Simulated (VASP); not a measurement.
**Quasi-harmonic expansion of SrO (Fm-3m)**

Aim: the thermal expansion and heat capacity of SrO from phonons at several volumes. The start is a cell from a database of measured crystal structures.

Calculated with VASP 6.6.1; PBEsol; plane waves and PAW (Sr_sv, O).

The database entry behind the starting cell differs from later determinations by our own check (about 0.5 % short), so it need not match the best structure at ambient conditions.

### Step 1. Starting point

Symmetry: Fm-3m, No. 225, cubic system. Conventional cell: a = 5.133 Å, b = 5.133 Å, c = 5.133 Å, α = 90.00°, β = 90.00°, γ = 90.00°. Nearest to Sr lie 6 O at 2.57 Å. Nearest to O lie 6 Sr at 2.57 Å. Farther neighbours and most contacts between anions are not listed.

As a file:

```
Sr O
1.0
     0.00000    2.56630    2.56630
     2.56630    0.00000    2.56630
     2.56630    2.56630    0.00000
Sr O
1 1
Cartesian
  2.5663 2.5663 2.5663
  0.0000 0.0000 0.0000
```

### Step 2. Relaxation

The series of volumes is laid round the static minimum, so the cell is relaxed first.

Contents of INCAR:

```
SYSTEM = SrO
PREC = Accurate
ENCUT = 520
EDIFF = 1E-07
NELM = 100
ISMEAR = 0
SIGMA = 0.05
LREAL = .FALSE.
ALGO = Normal
GGA = PS
NBANDS = 14
LORBIT = 11
LWAVE = .FALSE.
LCHARG = .FALSE.
KPAR = 12
IBRION = 2
NSW = 50
ISIF = 3
EDIFFG = -0.003
```

Contents of POSCAR:

```
SrO
1.0
    0.0000000000      2.5663000000      2.5663000000
    2.5663000000      0.0000000000      2.5663000000
    2.5663000000      2.5663000000      0.0000000000
Sr O
1 1
Direct
    0.5000000000      0.5000000000      0.5000000000
    0.0000000000      0.0000000000      0.0000000000
```

Contents of KPOINTS:

```
Automatic mesh
0
Gamma
11 11 11
0 0 0
```

Potentials, in the order of the species: Sr_sv and O (PBE family, release 64).

The run is started by

```bash
$ mpirun -np 12 vasp_std
```

What it wrote:

```text
[banner, memory and clock lines left out]
running   12 mpi-ranks, on    1 nodes
 distrk:  each k-point on    1 cores,   12 groups
 distr:  one band on    1 cores,    1 groups

 POSCAR found type information on POSCAR SrO
 POSCAR found :  2 types and       2 ions
|                                                                             |
|           W    W    AA    RRRRR   N    N  II  N    N   GGGG   !!!           |
|           W    W   A  A   R    R  NN   N  II  NN   N  G    G  !!!           |
|           W    W  A    A  R    R  N N  N  II  N N  N  G       !!!           |
|           W WW W  AAAAAA  RRRRR   N  N N  II  N  N N  G  GGG   !            |
|           WW  WW  A    A  R   R   N   NN  II  N   NN  G    G                |
|           W    W  A    A  R    R  N    N  II  N    N   GGGG   !!!           |
|                                                                             |
|     For optimal performance we recommend to set                             |
|       NCORE = 2 up to number-of-cores-per-socket                            |
|     NCORE specifies how many cores store one orbital (NPAR=cpu/NCORE).      |
|     This setting can greatly improve the performance of VASP for DFT.       |
|     The default, NCORE=1 might be grossly inefficient on modern             |
|     multi-core architectures or massively parallel machines. Do your        |
|     Unfortunately you need to use the default for GW and RPA                |
|     calculations (for HF NCORE is supported but not extensively tested      |
|     yet).                                                                   |
|                                                                             |

|                                                                             |
|               ----> ADVICE to this user running VASP <----                  |
|                                                                             |
|     You enforced a specific xc type in the INCAR file but a different       |
|     [... a line on the potential file left out ...]
|     I HOPE YOU KNOW WHAT YOU ARE DOING!                                     |
|                                                                             |

 LDA part: xc-table for (Slater+PW92), standard interpolation
 POSCAR, INCAR and KPOINTS ok, starting setup
 FFT: planning ... GRIDC
 FFT: planning ... GRID_SOFT
 FFT: planning ... GRID
 WAVECAR not read
 entering main loop
       N       E                     dE             d eps       ncg     rms          rms(c)
DAV:   1     0.614696737604E+02    0.61470E+02   -0.79753E+03  1584   0.108E+03
DAV:   2    -0.111574187208E+02   -0.72627E+02   -0.66154E+02  2172   0.220E+02
DAV:   3    -0.145423262789E+02   -0.33849E+01   -0.33664E+01  2216   0.415E+01
DAV:   4    -0.146153189473E+02   -0.72993E-01   -0.72980E-01  1924   0.457E+00
DAV:   5    -0.146162841911E+02   -0.96524E-03   -0.96523E-03  2040   0.400E-01    0.172E+01
DAV:   6    -0.128024368383E+02    0.18138E+01   -0.62169E+00  1604   0.197E+01    0.203E+01
DAV:   7    -0.126652502793E+02    0.13719E+00   -0.35732E-01  1860   0.514E+00    0.118E+01
DAV:   8    -0.126383944831E+02    0.26856E-01   -0.12687E-01  1916   0.361E+00    0.582E-01
DAV:   9    -0.126395116941E+02   -0.11172E-02   -0.62615E-03  2230   0.516E-01    0.232E-01
DAV:  10    -0.126395981674E+02   -0.86473E-04   -0.32561E-04  1670   0.196E-01    0.112E-01
DAV:  11    -0.126396886667E+02   -0.90499E-04   -0.94745E-05  1730   0.780E-02    0.282E-02
DAV:  12    -0.126396965028E+02   -0.78360E-05   -0.10871E-05  1716   0.274E-02    0.189E-02
DAV:  13    -0.126396966245E+02   -0.12176E-06   -0.18550E-06  1754   0.116E-02    0.263E-03
DAV:  14    -0.126396963650E+02    0.25951E-06   -0.80233E-08  1480   0.261E-03    0.982E-04
DAV:  15    -0.126396963796E+02   -0.14596E-07   -0.87706E-09   832   0.711E-04
   1 F= -.12639696E+02 E0= -.12639696E+02  d E =-.126397E+02
 curvature:   0.00 expect dE= 0.000E+00 dE for cont linesearch  0.000E+00
 trial: gam= 0.00000 g(F)=  0.183E-65 g(S)=  0.160E-04 ort = 0.000E+00 (trialstep = 0.100E+01)
 search vector abs. value=  0.160E-04
 bond charge predicted
       N       E                     dE             d eps       ncg     rms          rms(c)
DAV:   1    -0.126398317903E+02   -0.13543E-03   -0.26019E-03  2070   0.430E-01    0.108E-01
DAV:   2    -0.126397258777E+02    0.10591E-03   -0.35279E-04  1874   0.153E-01    0.307E-02
DAV:   3    -0.126397039696E+02    0.21908E-04   -0.40447E-05  2428   0.651E-02    0.331E-02
DAV:   4    -0.126397006509E+02    0.33187E-05   -0.18750E-05  2532   0.291E-02    0.257E-02
DAV:   5    -0.126397011116E+02   -0.46073E-06   -0.17427E-06  2484   0.913E-03    0.796E-03
DAV:   6    -0.126397008015E+02    0.31007E-06   -0.10733E-06  2580   0.632E-03    0.125E-03
DAV:   7    -0.126397007260E+02    0.75574E-07   -0.13242E-08   958   0.120E-03
   2 F= -.12639701E+02 E0= -.12639701E+02  d E =-.434633E-05
 trial-energy change:   -0.000004  1 .order   -0.000005   -0.000016    0.000007
 step:   0.6990(harm=  0.6990)  dis= 0.00000  next Energy=   -12.639702 (dE=-0.558E-05)
 bond charge predicted
       N       E                     dE             d eps       ncg     rms          rms(c)
DAV:   1    -0.126397135988E+02   -0.12797E-04   -0.23617E-04  2062   0.130E-01    0.325E-02
DAV:   2    -0.126397034530E+02    0.10146E-04   -0.32102E-05  1880   0.461E-02    0.923E-03
DAV:   3    -0.126397014593E+02    0.19937E-05   -0.36678E-06  2428   0.196E-02    0.984E-03
DAV:   4    -0.126397011967E+02    0.26255E-06   -0.17101E-06  2532   0.879E-03    0.769E-03
DAV:   5    -0.126397015998E+02   -0.40304E-06   -0.11744E-07  1662   0.275E-03    0.242E-03
DAV:   6    -0.126397018281E+02   -0.22828E-06   -0.21442E-07  1974   0.248E-03    0.382E-04
DAV:   7    -0.126397018399E+02   -0.11870E-07   -0.76332E-09   814   0.421E-04
   3 F= -.12639702E+02 E0= -.12639702E+02  d E =-.546029E-05
 curvature:  -0.35 expect dE=-0.321E-09 dE for cont linesearch -0.321E-09
 trial: gam= 0.00000 g(F)=  0.147E-61 g(S)=  0.919E-09 ort =-0.121E-06 (trialstep = 0.940E+00)
 search vector abs. value=  0.102E-08
 reached required accuracy - stopping structural energy minimisation
```

It took 6.8 s on 12 MPI ranks of AMD EPYC 9R45, shared host; peak memory 2 GiB; 61 s of CPU time.

The logs omit lines about the potential files and the build; timing stands in the text.

Parts of OUTCAR (step 2):

```text
ion  position               nearest neighbor table
   1  0.500  0.500  0.500-   2 2.57   2 2.57   2 2.57   2 2.57   2 2.57   2 2.57
   2  0.000  0.000  0.000-   1 2.57   1 2.57   1 2.57   1 2.57   1 2.57   1 2.57

  LATTYP: Found a face centered cubic cell.
 ALAT       =     5.1326000000

 Subroutine GETGRP returns: Found 48 space group operations
 (whereof 48 operations were pure point group operations)

The static configuration has the point symmetry O_h .

 Found     56 irreducible k-points:

   k-points           NKPTS =     56   k-points in BZ     NKDIM =     56   number of bands    NBANDS=     14

   dimension x,y,z NGX =    28 NGY =   28 NGZ =   28
   dimension x,y,z NGXF=    56 NGYF=   56 NGZF=   56

   ENCUT  =  520.0 eV  38.22 Ry    6.18 a.u.   6.75  6.75  6.75*2*pi/ulx,y,z

   NELECT =      16.0000    total number of electrons

 k-points in reciprocal lattice and weights: Automatic mesh
   0.00000000  0.00000000  0.00000000       0.001
   0.09090909  0.00000000  0.00000000       0.006
   0.18181818  0.00000000  0.00000000       0.006
   0.27272727  0.00000000  0.00000000       0.006
   0.36363636  0.00000000  0.00000000       0.006
   0.45454545  0.00000000  0.00000000       0.006
   0.09090909  0.09090909  0.00000000       0.005
   0.18181818  0.09090909  0.00000000       0.018
   0.27272727  0.09090909  0.00000000       0.018
[...]
-0.36363636  0.45454545  0.18181818       0.018
  -0.27272727  0.45454545  0.18181818       0.018

 average (electrostatic) potential at core
       1 -36.2328       2 -70.7641

 E-fermi :   1.7084

 k-point     1 :       0.0000    0.0000    0.0000
  band No.  band energies     occupation
    ...
      4     -12.3574      2.00000
      5     -12.3574      2.00000
      6       1.5110      2.00000
      7       1.5110      2.00000
      8       1.5110      2.00000
      9       5.3670      0.00000
     10       7.6827      0.00000
     11       7.6827      0.00000
     12       7.6827      0.00000
     13       9.8893      0.00000
    ...

 k-point     2 :       0.0909    0.0000    0.0000
  band No.  band energies     occupation
    ...
      4     -12.3642      2.00000
      5     -12.1673      2.00000
      6       1.2414      2.00000
      7       1.3995      2.00000
      8       1.3995      2.00000
      9       5.7656      0.00000
     10       7.5806      0.00000
     11       7.8490      0.00000
     12       7.8490      0.00000
     13      10.1145      0.00000
    ...

 k-point     3 :       0.1818    0.0000    0.0000
  band No.  band energies     occupation
    ...
      4     -12.3826      2.00000
      5     -11.8245      2.00000
      6       0.6564      2.00000
      7       1.1211      2.00000
      8       1.1211      2.00000
      9       6.7217      0.00000
     10       7.4531      0.00000
     11       8.3248      0.00000
     12       8.3248      0.00000
     13      10.7225      0.00000
    ...

  Total       -0.0001127     -0.0001127     -0.0001127      0.0000000     -0.0000000      0.0000000
  in kB       -0.0053388     -0.0053388     -0.0053388      0.0000000     -0.0000000      0.0000000
  external PRESSURE =      -0.0053388 kB  Pullay stress =       0.0000000 kB

  energy-cutoff  :      520.00
  volume of cell :       33.83
      direct lattice vectors                 reciprocal lattice vectors
    -0.000000000  2.566942836  2.566942836    -0.194784236  0.194784236  0.194784236
     2.566942836 -0.000000000  2.566942836     0.194784236 -0.194784236  0.194784236
     2.566942836  2.566942836  0.000000000     0.194784236  0.194784236 -0.194784236

 POSITION                                       TOTAL-FORCE (eV/Angst)
 -----------------------------------------------------------------------------------
      2.56694      2.56694      2.56694        -0.000000      0.000000     -0.000000
      0.00000      0.00000      0.00000         0.000000      0.000000      0.000000
 -----------------------------------------------------------------------------------
    total drift:                                0.000000      0.000000      0.000000

  FREE ENERGIE OF THE ION-ELECTRON SYSTEM (eV)
  ---------------------------------------------------
  free  energy   TOTEN  =       -12.6397018399 eV

  energy  without entropy=      -12.6397018399  energy(sigma->0) =      -12.63970184

 reached required accuracy - stopping structural energy minimisation

 total charge
# of ion       s       p       d       tot
------------------------------------------
    1        2.016   5.783   0.263   8.062
    2        1.548   3.403   0.000   4.951
--------------------------------------------------
tot          3.564   9.186   0.263  13.013

[... 3 further parts left out ...]
```

The gap is read on the k-mesh alone, so it is an upper bound where the band edges lie off the mesh. The PAW data sets were made with PBE, which is usual practice but a small mismatch for other functionals. The run keeps the 48 symmetry operations of its start, so it cannot find a distortion of lower symmetry.

Little changed from the start: no atom moved by 0.005 Å and no cell edge by 0.1 %.

This step gave:

```yaml
scf_cycles: 29
electrons: 16
bands: 14
irreducible_k_points: 56
symmetry_operations: 48
free_energy_toten: -12.64 eV
fermi_energy: 1.708 eV
pressure: -5.34e-4 GPa
metallic: no
valence_top_at_k: 0, 0, 0
conduction_bottom_at_k: 0.4545, 0.4545, 0
least_direct_gap_at_k: 0.4545, 0.4545, 0
gap_on_the_k_mesh: 3.191 eV
least_direct_gap_on_the_k_mesh: 3.281 eV
```

### Step 3. Second relaxation

A second run rebuilds the plane-wave basis for the relaxed cell; where the first run showed a metal, it also takes Methfessel-Paxton smearing.

INCAR is that of step 2.

Contents of POSCAR:

```
SrO
1.0
    0.0000000000      2.5669428358      2.5669428358
    2.5669428358      0.0000000000      2.5669428358
    2.5669428358      2.5669428358      0.0000000000
Sr O
1 1
Direct
    0.5000000000      0.5000000000      0.5000000000
    0.0000000000      0.0000000000      0.0000000000
```

KPOINTS is that of step 2.

The run is started by

```bash
$ mpirun -np 12 vasp_std
```

What it wrote:

```text
[banner, memory and clock lines left out]
running   12 mpi-ranks, on    1 nodes
 distrk:  each k-point on    1 cores,   12 groups
 distr:  one band on    1 cores,    1 groups

 POSCAR found type information on POSCAR SrO
 POSCAR found :  2 types and       2 ions
 [... a notice as in an earlier step ...]

 [... a notice as in an earlier step ...]

 LDA part: xc-table for (Slater+PW92), standard interpolation
 POSCAR, INCAR and KPOINTS ok, starting setup
 FFT: planning ... GRIDC
 FFT: planning ... GRID_SOFT
 FFT: planning ... GRID
 WAVECAR not read
 entering main loop
       N       E                     dE             d eps       ncg     rms          rms(c)
DAV:   1     0.621473257485E+02    0.62147E+02   -0.78887E+03  1568   0.108E+03
DAV:   2    -0.109392617902E+02   -0.73087E+02   -0.67270E+02  2152   0.223E+02
DAV:   3    -0.145173477343E+02   -0.35781E+01   -0.35637E+01  2234   0.432E+01
DAV:   4    -0.146150440277E+02   -0.97696E-01   -0.97688E-01  1936   0.502E+00
DAV:   5    -0.146160984237E+02   -0.10544E-02   -0.10544E-02  2054   0.430E-01    0.172E+01
DAV:   7    -0.126652664758E+02    0.13773E+00   -0.35594E-01  1860   0.515E+00    0.118E+01
DAV:   8    -0.126384085573E+02    0.26858E-01   -0.12669E-01  1916   0.361E+00    0.579E-01
DAV:   9    -0.126395309630E+02   -0.11224E-02   -0.62678E-03  2236   0.514E-01    0.232E-01
DAV:  10    -0.126396165762E+02   -0.85613E-04   -0.32186E-04  1670   0.195E-01    0.112E-01
DAV:  11    -0.126397073613E+02   -0.90785E-04   -0.94855E-05  1730   0.781E-02    0.283E-02
DAV:  12    -0.126397152770E+02   -0.79157E-05   -0.10829E-05  1710   0.273E-02    0.188E-02
DAV:  13    -0.126397153819E+02   -0.10487E-06   -0.18119E-06  1766   0.115E-02    0.264E-03
DAV:  14    -0.126397151217E+02    0.26019E-06   -0.81254E-08  1510   0.263E-03    0.979E-04
DAV:  15    -0.126397151361E+02   -0.14418E-07   -0.88810E-09   820   0.720E-04
   1 F= -.12639715E+02 E0= -.12639715E+02  d E =-.126397E+02
 curvature:   0.00 expect dE= 0.000E+00 dE for cont linesearch  0.000E+00
 trial: gam= 0.00000 g(F)=  0.326E-59 g(S)=  0.542E-09 ort = 0.000E+00 (trialstep = 0.100E+01)
 search vector abs. value=  0.642E-09
 reached required accuracy - stopping structural energy minimisation
```

Wall time 3.4 s (12 MPI ranks); peak memory 1.9 GiB; 29 s of CPU time.

From OUTCAR (step 3):

```text
  LATTYP: Found a face centered cubic cell.
 ALAT       =     5.1338856716

The static configuration has the point symmetry O_h .

 Found     56 irreducible k-points:

   NELECT =      16.0000    total number of electrons

 E-fermi :   1.7084

 k-point     1 :       0.0000    0.0000    0.0000
  band No.  band energies     occupation
    ...
      4     -12.3574      2.00000
      5     -12.3574      2.00000
      6       1.5109      2.00000
      7       1.5110      2.00000
      8       1.5110      2.00000
      9       5.3670      0.00000
     10       7.6826      0.00000
     11       7.6826      0.00000
     12       7.6826      0.00000
     13       9.8893      0.00000
    ...

 k-point     2 :       0.0909    0.0000    0.0000
  band No.  band energies     occupation
    ...
      4     -12.3642      2.00000
      5     -12.1673      2.00000
      6       1.2413      2.00000
      7       1.3995      2.00000
      8       1.3995      2.00000
      9       5.7656      0.00000
     10       7.5806      0.00000
     11       7.8490      0.00000
     12       7.8490      0.00000
     13      10.1145      0.00000
    ...

  Total       -0.0000866     -0.0000866     -0.0000866     -0.0000000      0.0000000      0.0000000
  in kB       -0.0040997     -0.0040997     -0.0040997     -0.0000000      0.0000000      0.0000000
  external PRESSURE =      -0.0040997 kB  Pullay stress =       0.0000000 kB

  energy-cutoff  :      520.00
  volume of cell :       33.83
      direct lattice vectors                 reciprocal lattice vectors
     0.000000000  2.566942836  2.566942836    -0.194784236  0.194784236  0.194784236
     2.566942836  0.000000000  2.566942836     0.194784236 -0.194784236  0.194784236
     2.566942836  2.566942836  0.000000000     0.194784236  0.194784236 -0.194784236

 POSITION                                       TOTAL-FORCE (eV/Angst)
 -----------------------------------------------------------------------------------
      2.56694      2.56694      2.56694         0.000000     -0.000000     -0.000000
      0.00000      0.00000      0.00000        -0.000000      0.000000      0.000000
 -----------------------------------------------------------------------------------
    total drift:                                0.000000      0.000000      0.000000

  FREE ENERGIE OF THE ION-ELECTRON SYSTEM (eV)
  ---------------------------------------------------
  free  energy   TOTEN  =       -12.6397151361 eV

  energy  without entropy=      -12.6397151361  energy(sigma->0) =      -12.63971514

[... 9 parts as in an earlier step ...]

[... 4 further parts left out ...]
```

CONTCAR:

```
SrO
   1.00000000000000
     0.0000000000000000    2.5669428357999999    2.5669428357999999
     2.5669428357999999    0.0000000000000000    2.5669428357999999
     2.5669428357999999    2.5669428357999999    0.0000000000000000
  Sr              O
     1     1
Direct
     0.5000000000000000    0.5000000000000000    0.5000000000000000
     0.0000000000000000    0.0000000000000000    0.0000000000000000
```

Little changed from the start: no atom moved by 0.005 Å and no cell edge by 0.1 %.

Numbers from this step:

- SCF cycles: 15
- pressure: -4.10e-4 GPa

(Continued in part 2 of 6.)

[Lines on the potential files, build, host, timing and source positions are cut from VASP's logs without a mark.]

[Logs are printed without paths, hosts, clocks, repeated set-up lines and the standing remarks that a program may print on its own settings, such as how far it seeks lower states.]

[Hosts, paths, dates, database ids (printed as entryN), source tags and the programs' standing remarks are cut or masked in the printed files.]

[In band tables of VASP the shares of atoms and orbitals are scaled to a sum of 1 inside the atoms' spheres.]
